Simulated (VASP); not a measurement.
# Mg3Zn (P1) in VASP: a series of runs, part 2 of 2

VASP 6.6.1. The steps go on from the part before.

### Step 3. Single point, PBEsol

INCAR reads:

```
SYSTEM = Mg3Zn
PREC = Accurate
ENCUT = 600
EDIFF = 1E-6
ISMEAR = -1
SIGMA = 0.1
LREAL = .FALSE.
LASPH = .TRUE.
NELM = 120
ALGO = Normal
ISIF = 2
LWAVE = .FALSE.
LCHARG = .FALSE.
GGA = PS
NBANDS = 17
GGA_COMPAT = .FALSE.
```

KPOINTS reads:

```
Automatic mesh
0
G
  4 4 4
  0 0 0
```

POSCAR reads:

```
Mg3Zn
1.0
    4.2927300000     -0.0330200000     -0.0369900000
   -0.0330200000      4.3752200000      0.1296100000
   -0.0369900000      0.1296100000      4.2897400000
Mg Zn
3 1
Direct
    0.4954800000      0.4849600000      0.9941000000
    0.5072500000      0.9993000000      0.4965200000
    0.0011100000      0.5015000000      0.5050300000
    0.9964891521      0.9949520480      0.9940067929
```

Potentials or basis: VASP PAW PBE potentials, release 64 (Mg, Zn).

Launch:

```
$ cat potpaw_PBE.64/Mg/POTCAR potpaw_PBE.64/Zn/POTCAR > POTCAR
$ mpirun -np 1 vasp_std > vasp.out
```

OUTCAR:

```text
SYSTEM = Mg3Zn
   PREC = Accurate
   ENCUT = 600
   EDIFF = 1E-6
   ISMEAR = -1
   LREAL = .FALSE.
   LASPH = .TRUE.
   NELM = 120
   ISIF = 2
   GGA = PS

 ion  position               nearest neighbor table
   1  0.495  0.485  0.994-   2 2.94   3 2.96   4 3.01   2 3.01   3 3.04   4 3.06   3 3.06   4 3.08
                             3 3.08   2 3.10   4 3.12   2 3.21
   2  0.507  0.999  0.497-   1 2.94   4 2.97   1 3.01   3 3.03   4 3.04   4 3.05   3 3.05   3 3.06
                             4 3.09   1 3.10   3 3.12   1 3.21
   3  0.001  0.502  0.505-   1 2.96   4 2.96   4 2.98   2 3.03   1 3.04   2 3.05   1 3.06   2 3.06
                             1 3.08   4 3.10   2 3.12   4 3.21
   4  0.996  0.995  0.994-   3 2.96   2 2.97   3 2.98   1 3.01   2 3.04   2 3.05   1 3.06   1 3.08
                             2 3.09   3 3.10   1 3.12   3 3.21

  LATTYP: Found a triclinic cell.
 ALAT       =     4.2918569734
 B/A-ratio  =     1.0198997572
 C/A-ratio  =     1.0002701354
 COS(alpha) =     0.0154861198
 COS(beta)  =     0.0174624193
 COS(gamma) =     0.0598451791

  Lattice vectors:

 A1 = (  -0.0369900000,   0.1296100000,   4.2897400000)
 A2 = (  -0.0330200000,   4.3752200000,   0.1296100000)
 A3 = (  -4.2927300000,   0.0330200000,   0.0369900000)

Analysis of symmetry for initial positions (statically):
=====================================================================
 Subroutine PRICEL returns:
 Original cell was already a primitive cell.

 Routine SETGRP: Setting up the symmetry group for a
 triclinic supercell.

 Subroutine GETGRP returns: Found  1 space group operations
 (whereof  1 operations were pure point group operations)
 out of a pool of  2 trial point group operations.

The static configuration has the point symmetry C_1 .

Analysis of symmetry for dynamics (positions and initial velocities):
=====================================================================
 Subroutine PRICEL returns:
 Original cell was already a primitive cell.

[... 132 lines left out ...]
  volume/ion in A,a.u.               =      20.12       135.79
  Fermi-wavevector in a.u.,A,eV,Ry     =   0.993709  1.877837 13.435168  0.987457
  Thomas-Fermi vector in A             =   2.125609
   LORBIT       =      0    0 simple, 1 ext, 2 COOP (PROOUT), +10 PAW based schemes
   GGA     = PS    functional components
   LHFCALC =     F    Hartree Fock is set to
   AEXX    =    0.0000 exact exchange contribution
   IVDW    =     0    specifies the selected vdW correction
   LEPSILON=     F    determine dielectric tensor
   LRPA    =     F    only Hartree local field effects (RPA)
 non-spin polarized calculation
  energy-cutoff  :      600.00
  volume of cell :       80.49
 maximum number of plane-waves:      2702
 NGX is ok and might be reduce to    36
   NGX = 17   NGY = 17   NGZ = 17

 number of electron      18.0000007 magnetization

 Free energy of the ion-electron system (eV)
  ---------------------------------------------------
  ext. energy  EPLUGINS =         0.00000000
  ---------------------------------------------------
  free energy    TOTEN  =        -6.84949959 eV

  energy without entropy =       -6.80020043  energy(sigma->0) =       -6.82485001

 E-fermi :   2.9065     XC(G=0):  -9.2860

 val. band max:        2.8205797872   @ k =   0.2500   0.5000   0.5000
 cond. band min:       2.9965655103   @ k =   0.2500   0.5000   0.2500
 fundamental gap:      0.1759857230
 Fermi energy:         2.9065493140

 k-point     1 :       0.0000    0.0000    0.0000
  band No.  band energies     occupation
      1      -4.9966      2.00000
      2      -4.3413      2.00000
      3      -4.3359      2.00000
      4      -4.2809      2.00000
      5      -4.2751      2.00000
      6      -4.2714      2.00000
[... 457 lines left out ...]
      4      -4.2852      2.00000
      5      -4.2828      2.00000
      6      -3.4181      2.00000
[... 9 lines left out ...]
     16       9.2496      0.00000
     17      10.6833      0.00000

 [... further k-points ...]

------------------------ aborting loop because EDIFF is reached ----------------------------------------

  FORCE on cell =-STRESS in cart. coord.  units (eV):
  Direction    XX          YY          ZZ          XY          YZ          ZX
  --------------------------------------------------------------------------------------
  -------------------------------------------------------------------------------------
  Total       -0.4507602     -0.2975385     -0.3595596      0.2367974     -0.9820186      0.3187523
  in kB       -8.9729744     -5.9228940     -7.1575071      4.7137629    -19.5483701      6.3451839
  external PRESSURE =      -7.3511252 kB  Pullay stress =       0.0000000 kB

 VOLUME and BASIS-vectors are now :
 -----------------------------------------------------------------------------
  energy-cutoff  :      600.00
  volume of cell :       80.49
      direct lattice vectors                 reciprocal lattice vectors
     4.292730000 -0.033020000 -0.036990000     0.232981939  0.001700335  0.001957606
    -0.033020000  4.375220000  0.129610000     0.001700335  0.228777100 -0.006897599
    -0.036990000  0.129610000  4.289740000     0.001957606 -0.006897599  0.233339645

 POSITION                                       TOTAL-FORCE (eV/Angst)
 -----------------------------------------------------------------------------------
      2.07418      2.23429      4.30896         0.065108      0.156520      0.097021
      2.12612      4.41976      2.24070        -0.088800     -0.116955      0.002492
     -0.03048      2.25959      2.23141        -0.018336     -0.013730     -0.143166
      4.20804      4.44906      4.35613         0.042028     -0.025835      0.043652
 -----------------------------------------------------------------------------------
    total drift:                               -0.000211     -0.000267      0.000411

  FREE ENERGIE OF THE ION-ELECTRON SYSTEM (eV)
  ---------------------------------------------------
  free  energy   TOTEN  =        -6.8494995862 eV

  energy  without entropy=       -6.8002004293  energy(sigma->0) =       -6.82485001
```

OSZICAR:

```text
N       E                     dE             d eps       ncg     rms          rms(c)
DAV:   1     0.591208397445E+02    0.59121E+02   -0.83329E+03  1224   0.112E+03
DAV:   2    -0.450775858127E+01   -0.63629E+02   -0.60702E+02  1322   0.205E+02
DAV:   3    -0.701280902655E+01   -0.25051E+01   -0.24775E+01  1536   0.384E+01
DAV:   4    -0.703643808482E+01   -0.23629E-01   -0.23600E-01  1436   0.357E+00
DAV:   5    -0.703674729922E+01   -0.30921E-03   -0.30921E-03  1538   0.406E-01    0.259E+00
DAV:   6    -0.688137025688E+01    0.15538E+00   -0.88668E-01  1507   0.176E+01    0.163E+00
DAV:   7    -0.686033232159E+01    0.21038E-01   -0.53835E-02  1525   0.360E+00    0.778E-01
DAV:   8    -0.684976705207E+01    0.10565E-01   -0.62116E-03  1405   0.462E-01    0.739E-02
DAV:   9    -0.684951534625E+01    0.25171E-03   -0.90005E-04  1584   0.429E-01    0.330E-02
DAV:  10    -0.684950028473E+01    0.15062E-04   -0.82268E-05  1537   0.110E-01    0.109E-02
DAV:  11    -0.684949958620E+01    0.69853E-06   -0.74732E-06  1533   0.377E-02
   1 F= -.68494996E+01 E0= -.68248500E+01  d E =-.492992E-01
```

stdout:

```text
POSCAR found type information on POSCAR MgZn
 POSCAR found :  2 types and       4 ions
 scaLAPACK will be used
 -----------------------------------------------------------------------------
|                                                                             |
|                                                                             |
|     You enforced a specific xc type in the INCAR file but a different       |
|     I HOPE YOU KNOW WHAT YOU ARE DOING!                                     |
|                                                                             |
 -----------------------------------------------------------------------------

 LDA part: xc-table for (Slater+PW92), standard interpolation
 POSCAR, INCAR and KPOINTS ok, starting setup
 FFT: planning ... GRIDC
 FFT: planning ... GRID_SOFT
 FFT: planning ... GRID
 WAVECAR not read
 entering main loop
```

It took 47 s on 1 thread of Intel Xeon 8481C, shared host; peak memory 0.24 GiB.

What came out:

```yaml
Free_energy: -6.8495 eV
Pressure: -0.7 GPa
Largest_force: 0.195 eV/Å
Band_gap_on_the_k_mesh: zero (bands 9 and 10 overlap by 3.23 eV)
```

Forces in eV/Å, atoms in the order of the input:
```
Mg   0.065  0.157  0.097
Mg  -0.089 -0.117  0.002
Mg  -0.018 -0.014 -0.143
Zn   0.042 -0.026  0.044
```

Levels at points of the mesh, in eV from the Fermi level:
| k point | band 5 | band 6 | band 7 | band 8 | band 9 | band 10 | band 11 | band 12 | band 13 | band 14 |
| --- | --- | --- | --- | --- | --- | --- | --- | --- | --- | --- |
| (0.00, 0.00, 0.00) | -7.18 | -7.18 | -0.59 | -0.38 | -0.33 | -0.31 | 1.50 | 1.71 | 6.24 | 6.79 |
| (0.50, 0.00, 0.00) | -7.18 | -6.07 | -5.54 | 1.02 | 1.37 | 1.66 | 1.74 | 2.07 | 2.57 | 2.96 |
| (0.00, 0.50, 0.00) | -7.18 | -6.14 | -5.61 | 1.15 | 1.26 | 1.68 | 1.88 | 1.93 | 2.86 | 3.07 |
| (0.50, 0.50, 0.00) | -7.13 | -4.62 | -3.69 | -3.58 | -3.38 | 2.69 | 3.24 | 3.62 | 4.02 | 4.79 |
| (0.00, 0.00, 0.50) | -7.18 | -6.06 | -5.52 | 0.96 | 1.30 | 1.51 | 1.78 | 2.01 | 2.80 | 2.94 |
| (0.50, 0.00, 0.50) | -7.13 | -4.55 | -3.62 | -3.50 | -3.30 | 2.51 | 3.05 | 3.41 | 3.81 | 4.50 |
| (0.00, 0.50, 0.50) | -7.14 | -4.66 | -3.84 | -3.42 | -3.32 | 2.69 | 3.40 | 3.72 | 4.27 | 4.44 |
| (0.50, 0.50, 0.50) | -7.13 | -3.24 | -2.28 | -2.11 | -1.87 | -1.86 | -1.19 | -0.80 | -0.55 | 11.51 |

Caveat: the k points lie up to 0.37 Å⁻¹ apart, too coarse for converged energies and pressures of a metal; the PAW data sets were made with another functional, which shifts forces and pressure a little.

The gap in the log of VASP goes by the Fermi energy; the results here count the filled bands.